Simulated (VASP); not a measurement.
GaIr, 4 atoms in the cell. The typed cell holds 4 atoms: a = 4.248 Å, b = 4.248 Å, c = 4.248 Å, α = 60.00°, β = 60.00°, γ = 60.00°.  The cell isn't the ideal one: all atoms moved at random, sigma 0.02 Å a component.

* Program: VASP 6.6.1
* Task: relaxation of the atoms
* Functional: RPBE
* Potentials or basis: VASP PAW PBE potentials, release 64 (Ga_d, Ir)
* Cutoff: 520 eV
* k mesh: 6 × 6 × 6
* Occupations: methfessel-paxton, width 0.1 eV
* Spin: no spin polarisation
* Further INCAR settings: ALGO = Normal; EDIFF = 1e-07; IBRION = 2; EDIFFG = -0.01; NSW = 60

Potentials or basis: VASP PAW PBE potentials, release 64 (Ga_d, Ir).

The run is started by

```console
$ cat potpaw_PBE.64/Ga_d/POTCAR potpaw_PBE.64/Ir/POTCAR > POTCAR
$ mpirun -np 1 vasp_std > vasp.out
```

Hardware: 1 thread of Intel(R) Xeon(R) 6975P-C (Granite Rapids), on a shared host.

Estimate the wall time of this run.

It took 3 min on 1 thread of Intel(R) Xeon(R) 6975P-C (Granite Rapids) (shared host), peak memory 0.28 GiB. Counts: scf iterations 37, k points 112, ion steps 4.
